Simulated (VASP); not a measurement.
PmSe:

```
Pm Se
1.0
     0.00000    2.96054    2.96054
     2.96054    0.00000    2.96054
     2.96054    2.96054    0.00000
Pm Se
1 1
Cartesian
  0.0000 0.0000 0.0000
  2.9605 2.9605 2.9605
```

The cell comes from a database or a generator and needn't be the stable form of this composition.

```yaml
Program: VASP 6.6.1
Task: relaxation of cell and atoms
Functional: r2SCAN
Potentials_or_basis: VASP PAW PBE potentials, release 64 (Pm, Se)
Cutoff: 600 eV
k_mesh: 8 × 8 × 8
Occupations: gaussian, width 0.05 eV
Spin: collinear spin, ferromagnetic start
Starting_moments: "[4.0, 0.0] μB"
```

At the start: pressure 3.7 GPa; volume 25.95 Å³/atom.

Q: How do energy, volume and symmetry change on relaxing?

A: Over 3 steps the energy falls by 19.2 meV/atom and the volume is 27.65 Å³/atom (+6.6 %); space group Fm-3m (No. 225, to 0.05 Å); moment 4.87 μB per cell.

The path:
| step | energy change (eV) | largest force (eV/Å) | pressure (GPa) | volume (Å³) |
| --- | --- | --- | --- | --- |
| 1 | 0.0000 | 0.0000 | 3.74 | 51.90 |
| 2 | -0.0334 | 0.0000 | -1.19 | 56.58 |
| 3 | -0.0384 | 0.0000 | -0.01 | 55.30 |

Final structure:
```xyz
2
Lattice="0.0000 3.0239 3.0239 3.0239 0.0000 3.0239 3.0239 3.0239 0.0000" Properties=species:S:1:pos:R:3 pbc="T T T"
Pm    0.0000    0.0000    0.0000
Se    3.0239    3.0239    3.0239
```

Caveat: the magnetic or orbital state may not be the lowest; the PAW data sets were made with another functional, which shifts forces and pressure a little; without U or exact exchange the f levels are misplaced, which can close gaps and shift moments and volumes.

Timing: the r2SCAN cell relaxation behind this (2 atoms in its input) took 9.1 min of wall time on one MPI rank of Intel Xeon Platinum 8559C (Emerald Rapids). Command: `mpirun -np 1 vasp_std > vasp.out`. The host was shared, so the time is rough.
